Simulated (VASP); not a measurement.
# TaTi3 (Pm-3m) in VASP: single point with PBEsol

Aim: the single point of TaTi3 with PBEsol.

All numbers are computed with VASP 6.6.1; they aren't measurements. Logs are shortened: lines on timing, memory, paths and dates and some standing lists are left out, and cuts for length are marked.

## Step 1: The cell of the first run

It takes space group Pm-3m (No. 221, cubic). Conventional cell: a = 4.133 Å, b = 4.133 Å, c = 4.133 Å, α = 90.00°, β = 90.00°, γ = 90.00°. Ti (site symmetry 4/mmm) has 8 Ti at 2.92 Å and 4 Ta at 2.92 Å within 3.8 Å. Ti (site symmetry 4/mmm) has 8 Ti at 2.92 Å and 4 Ta at 2.92 Å within 3.8 Å. Ta (site symmetry m-3m) has 12 Ti at 2.92 Å within 3.8 Å.

## Step 2: Single point, PBEsol

INCAR reads:

```
ALGO = Normal ; EDIFF = 1E-6
ENCUT = 500 ; GGA = PS
GGA_COMPAT = False ; ISIF = 2
ISMEAR = -1 ; LASPH = True
LCHARG = True ; LELF = True
LREAL = False ; LVHAR = True
LWAVE = False ; NBANDS = 57
NELM = 120 ; PREC = Accurate
SIGMA = 0.1
```

KPOINTS reads:

```
k-points
0
Gamma
  4 4 2
```

POSCAR reads:

```
TaTi3
1.0
    4.1330540000      0.0000000000      0.0000000000
    0.0000000000      4.1330540000      0.0000000000
    0.0000000000      0.0000000000      8.2661080000
Ti Ta
6 2
Direct
    0.0000000000      0.5000000000      0.2500000000
    0.5000000000      0.0000000000      0.2500000000
    0.5000000000      0.5000000000      0.0000000000
    0.0000000000      0.5000000000      0.7500000000
    0.5000000000      0.0000000000      0.7500000000
    0.5000000000      0.5000000000      0.5000000000
    0.0000000000      0.0000000000      0.0000000000
    0.0000000000      0.0000000000      0.5000000000
```

Potentials or basis: VASP PAW PBE potentials, release 64 (Ti_sv, Ta_pv).

Launch:

```console
cat potpaw_PBE.64/Ti_sv/POTCAR potpaw_PBE.64/Ta_pv/POTCAR > POTCAR
mpirun -np 1 vasp_std > vasp.out
```

OUTCAR:

```text
EDIFF = 1E-6
   ENCUT = 500
   GGA = PS
   ISIF = 2
   ISMEAR = -1
   LASPH = True
   LREAL = False
   NELM = 120
   PREC = Accurate

 ion  position               nearest neighbor table
   1  0.000  0.500  0.250-   7 2.92   8 2.92   7 2.92   8 2.92
   2  0.500  0.000  0.250-   7 2.92   8 2.92   7 2.92   8 2.92
   3  0.500  0.500  0.000-   7 2.92   7 2.92   7 2.92   7 2.92
   4  0.000  0.500  0.750-   7 2.92   8 2.92   7 2.92   8 2.92
   5  0.500  0.000  0.750-   7 2.92   8 2.92   7 2.92   8 2.92
   6  0.500  0.500  0.500-   8 2.92   8 2.92   8 2.92   8 2.92
   7  0.000  0.000  0.000-   1 2.92   2 2.92   3 2.92   4 2.92   5 2.92   1 2.92   3 2.92   4 2.92
                             2 2.92   3 2.92   5 2.92   3 2.92
   8  0.000  0.000  0.500-   1 2.92   2 2.92   4 2.92   5 2.92   6 2.92   1 2.92   4 2.92   6 2.92
                             2 2.92   5 2.92   6 2.92   6 2.92

  LATTYP: Found a simple tetragonal cell.
 ALAT       =     4.1330540000
 C/A-ratio  =     2.0000000000

  Lattice vectors:

 A1 = (   4.1330540000,   0.0000000000,   0.0000000000)
 A2 = (   0.0000000000,   4.1330540000,   0.0000000000)
 A3 = (   0.0000000000,   0.0000000000,   8.2661080000)

Analysis of symmetry for initial positions (statically):
=====================================================================
 Subroutine PRICEL returns following result:

  LATTYP: Found a simple cubic cell.
 ALAT       =     4.1330540000

  Lattice vectors:

 A1 = (   4.1330540000,   0.0000000000,   0.0000000000)
 A2 = (   0.0000000000,   4.1330540000,   0.0000000000)
 A3 = (   0.0000000000,   0.0000000000,   4.1330540000)

   2 primitive cells build up your supercell.

 Routine SETGRP: Setting up the symmetry group for a
 simple tetragonal supercell.

 Subroutine GETGRP returns: Found 16 space group operations
 (whereof 16 operations were pure point group operations)
 out of a pool of 16 trial point group operations.

The static configuration has the point symmetry D_4h.

Analysis of symmetry for dynamics (positions and initial velocities):
=====================================================================
 Subroutine PRICEL returns following result:

  LATTYP: Found a simple cubic cell.
 ALAT       =     4.1330540000

  Lattice vectors:

 A1 = (   4.1330540000,   0.0000000000,   0.0000000000)
 A2 = (   0.0000000000,   4.1330540000,   0.0000000000)
 A3 = (   0.0000000000,   0.0000000000,   4.1330540000)

   2 primitive cells build up your supercell.

 Routine SETGRP: Setting up the symmetry group for a
 simple tetragonal supercell.

 Subroutine GETGRP returns: Found 16 space group operations
 (whereof 16 operations were pure point group operations)
 out of a pool of 16 trial point group operations.

The dynamic configuration has the point symmetry D_4h.

 Subroutine INISYM returns: Found 16 space group operations
 (whereof 16 operations are pure point group operations),
 and found     2 'primitive' translations

----------------------------------------------------------------------------------------

                                     Primitive cell

  volume of cell :      70.6014

  direct lattice vectors                    reciprocal lattice vectors
     4.133054000  0.000000000  0.000000000     0.241951835  0.000000000  0.000000000
     0.000000000  4.133054000  0.000000000     0.000000000  0.241951835  0.000000000
     0.000000000  0.000000000  4.133054000     0.000000000  0.000000000  0.241951835

  length of vectors
     4.133054000  4.133054000  4.133054000     0.241951835  0.241951835  0.241951835

  position of ions in fractional coordinates (direct lattice)
     0.000000000  0.500000000  0.500000000
     0.500000000  0.000000000  0.500000000
     0.500000000  0.500000000  0.000000000
     0.000000000  0.000000000  0.000000000

  ion indices of the primitive-cell ions
   primitive index   ion index
                 1           1
                 2           2
                 3           3
                 4           7

----------------------------------------------------------------------------------------

 KPOINTS: k-points

Automatic generation of k-mesh.
 Grid dimensions read from file:
 generate k-points for:    4    4    2

 Generating k-lattice:

  Cartesian coordinates                     Fractional coordinates (reciprocal lattice)
     0.060487959  0.000000000  0.000000000     0.250000000  0.000000000  0.000000000
     0.000000000  0.060487959  0.000000000     0.000000000  0.250000000  0.000000000
     0.000000000  0.000000000  0.060487959     0.000000000  0.000000000  0.500000000

  Length of vectors
     0.060487959  0.060487959  0.060487959

  Shift w.r.t. Gamma in fractional coordinates (k-lattice)
     0.000000000  0.000000000  0.000000000

 Subroutine IBZKPT returns following result:
 ===========================================

 Found     12 irreducible k-points:

 Following reciprocal coordinates:
            Coordinates               Weight
  0.000000  0.000000  0.000000      1.000000
  0.250000  0.000000  0.000000      4.000000
  0.500000  0.000000  0.000000      2.000000
  0.250000  0.250000  0.000000      4.000000
  0.500000  0.250000  0.000000      4.000000
  0.500000  0.500000  0.000000      1.000000
  0.000000  0.000000  0.500000      1.000000
  0.250000  0.000000  0.500000      4.000000
  0.500000  0.000000  0.500000      2.000000
  0.250000  0.250000  0.500000      4.000000
  0.500000  0.250000  0.500000      4.000000
  0.500000  0.500000  0.500000      1.000000
   k-points           NKPTS =     12   k-points in BZ     NKDIM =     12   number of bands    NBANDS=     57
   number of dos      NEDOS =    301   number of ions     NIONS =      8
   total plane-waves  NPLWV =  54000
   dimension x,y,z NGX =    30 NGY =   30 NGZ =   60
   dimension x,y,z NGXF=    60 NGYF=   60 NGZF=  120
   ions per type =               6   2
   NGX,Y,Z   is equivalent  to a cutoff of  12.07, 12.07, 12.07 a.u.
   NGXF,Y,Z  is equivalent  to a cutoff of  24.13, 24.13, 24.13 a.u.
 SYSTEM =  unknown system
   PREC   = accura    normal or accurate (medium, high low for compatibility)
   ISTART =      0    job   : 0-new  1-cont  2-samecut
   ICHARG =      2    charge: 1-file 2-atom 10-const
   ISPIN  =      1    spin polarized calculation?
   LNONCOLLINEAR =      F non collinear calculations
   LSORBIT =      F    spin-orbit coupling
   LASPH  =      T    aspherical Exc in radial PAW
   ENCUT  =  500.0 eV  36.75 Ry    6.06 a.u.   7.54  7.54 15.07*2*pi/ulx,y,z
   NELM   =    120;   NELMIN=  2; NELMDL= -5     # of ELM steps
   EDIFF  = 0.1E-05   stopping-criterion for ELM
   LREAL  =      F    real-space projection
   EDIFFG = 0.1E-04   stopping-criterion for IOM
   NSW    =      0    number of steps for IOM
   IBRION =     -1    ionic relax: 0-MD 1-quasi-New 2-CG
   NFREE  =      0    steps in history (QN), initial steepest desc. (CG)
   ISIF   =      2    stress and relaxation
   ISYM   =      2    0-nonsym 1-usesym 2-fastsym
   POTIM  = 0.5000    time-step for ionic-motion
   TEBEG  =    0.0;   TEEND  =   0.0 temperature during run
   PSTRESS=    0.0 pullay stress
   NELECT =      94.0000    total number of electrons
   NUPDOWN=      -1.0000    fix difference up-down
   EMIN   =  10.00;   EMAX   =-10.00  energy-range for DOS
   EFERMI =   0.00;   METHOD = LEGACY
   ISMEAR =    -1;   SIGMA  =   0.10  broadening in eV -4-tet -1-fermi 0-gaus
   EFERMI_NEDOS =   21; number of points for ismear=-14 and -15
   IALGO  =     38    algorithm
   IMIX   =      4    mixing-type and parameters
     AMIX     =   0.40;   BMIX     =  1.00
     AMIX_MAG =   1.60;   BMIX_MAG =  1.00
  volume/ion in A,a.u.               =      17.65       119.11
  Fermi-wavevector in a.u.,A,eV,Ry     =   1.429452  2.701273 27.801250  2.043334
  Thomas-Fermi vector in A             =   2.549404
   LORBIT       =      0    0 simple, 1 ext, 2 COOP (PROOUT), +10 PAW based schemes
   GGA     = PS    functional components
   LHFCALC =     F    Hartree Fock is set to
   AEXX    =    0.0000 exact exchange contribution
   IVDW    =     0    specifies the selected vdW correction
   LEPSILON=     F    determine dielectric tensor
   LRPA    =     F    only Hartree local field effects (RPA)
 non-spin polarized calculation
  energy-cutoff  :      500.00
  volume of cell :      141.20
 maximum number of plane-waves:      3628
   NGX = 15   NGY = 15   NGZ = 31

 number of electron      94.0000063 magnetization

 Free energy of the ion-electron system (eV)
  ---------------------------------------------------
  ext. energy  EPLUGINS =         0.00000000
  ---------------------------------------------------
  free energy    TOTEN  =       -74.58905111 eV

  energy without entropy =      -74.24870964  energy(sigma->0) =      -74.41888038

 E-fermi :   7.4365     XC(G=0): -11.8985

 val. band max:        7.4246774475   @ k =   0.2500   0.2500   0.0000
 cond. band min:       7.6151740877   @ k =   0.2500   0.2500   0.5000
 fundamental gap:      0.1904966402
 Fermi energy:         7.4365204972

 k-point     1 :       0.0000    0.0000    0.0000
  band No.  band energies     occupation
      1     -49.0816      2.00000
      2     -49.0432      2.00000
      3     -49.0041      2.00000
      4     -48.9653      2.00000
      5     -48.9653      2.00000
      6     -48.9649      2.00000
[... 49 lines left out ...]
     56       9.6367      0.00000
     57       9.6476      0.00000

 k-point     2 :       0.2500    0.0000    0.0000
  band No.  band energies     occupation
      1     -49.0669      2.00000
      2     -49.0316      2.00000
      3     -49.0039      2.00000
      4     -48.9801      2.00000
      5     -48.9762      2.00000
      6     -48.9652      2.00000
[... 49 lines left out ...]
     56       9.3701      0.00000
     57       9.3974      0.00000

 k-point     3 :       0.5000    0.0000    0.0000
  band No.  band energies     occupation
      1     -49.0432      2.00000
      2     -49.0040      2.00000
      3     -49.0038      2.00000
      4     -49.0038      2.00000
      5     -49.0037      2.00000
      6     -48.9649      2.00000
[... 474 lines left out ...]
      1     -49.0233      2.00000
      2     -49.0233      2.00000
      3     -49.0037      2.00000
      4     -49.0037      2.00000
      5     -48.9842      2.00000
      6     -48.9842      2.00000
[... 49 lines left out ...]
     56       8.6407      0.00001
     57       8.6681      0.00001

 k-point    12 :       0.5000    0.5000    0.5000
  band No.  band energies     occupation
      1     -49.0035      2.00000
      2     -49.0035      2.00000
      3     -49.0035      2.00000
      4     -49.0035      2.00000
      5     -49.0035      2.00000
      6     -49.0035      2.00000
[... 49 lines left out ...]
     56       8.3396      0.00024
     57       8.4133      0.00011

------------------------ aborting loop because EDIFF is reached ----------------------------------------

  FORCE on cell =-STRESS in cart. coord.  units (eV):
  Direction    XX          YY          ZZ          XY          YZ          ZX
  --------------------------------------------------------------------------------------
  -------------------------------------------------------------------------------------
  Total       -4.5018729     -4.5018729     -4.5015734      0.0000000      0.0000000      0.0000000
  in kB      -51.0811392    -51.0811392    -51.0777416      0.0000000      0.0000000      0.0000000
  external PRESSURE =     -51.0800067 kB  Pullay stress =       0.0000000 kB

 VOLUME and BASIS-vectors are now :
 -----------------------------------------------------------------------------
  energy-cutoff  :      500.00
  volume of cell :      141.20
      direct lattice vectors                 reciprocal lattice vectors
     4.133054000  0.000000000  0.000000000     0.241951835  0.000000000  0.000000000
     0.000000000  4.133054000  0.000000000     0.000000000  0.241951835  0.000000000
     0.000000000  0.000000000  8.266108000     0.000000000  0.000000000  0.120975918

 POSITION                                       TOTAL-FORCE (eV/Angst)
 -----------------------------------------------------------------------------------
      0.00000      2.06653      2.06653         0.000000     -0.000000      0.000000
      2.06653      0.00000      2.06653         0.000000     -0.000000     -0.000000
      2.06653      2.06653      0.00000        -0.000000      0.000000      0.000000
      0.00000      2.06653      6.19958         0.000000     -0.000000      0.000000
      2.06653      0.00000      6.19958         0.000000     -0.000000      0.000000
      2.06653      2.06653      4.13305        -0.000000      0.000000      0.000000
      0.00000      0.00000      0.00000         0.000000     -0.000000      0.000000
      0.00000      0.00000      4.13305         0.000000     -0.000000      0.000000
 -----------------------------------------------------------------------------------
    total drift:                                0.000000      0.000000      0.000000

  FREE ENERGIE OF THE ION-ELECTRON SYSTEM (eV)
  ---------------------------------------------------
  free  energy   TOTEN  =       -74.5890511127 eV

  energy  without entropy=      -74.2487096389  energy(sigma->0) =      -74.41888038
```

Run time: 93 s. Hardware: 1 thread of Intel Xeon Platinum 8488C (Sapphire Rapids), shared host; peak memory 0.25 GiB.

Results:

| Item | Value |
| --- | --- |
| Free energy | -74.5891 eV |
| Pressure | -5.1 GPa |
| Band gap on the k mesh | zero (bands 47 and 48 overlap by 1.61 eV) |

Caveat: the k points lie up to 0.38 Å⁻¹ apart, too coarse for converged energies and pressures of a metal; the PAW data sets were made with another functional, which shifts forces and pressure a little; spin-orbit coupling is left out, which moves the levels of the heavy elements.
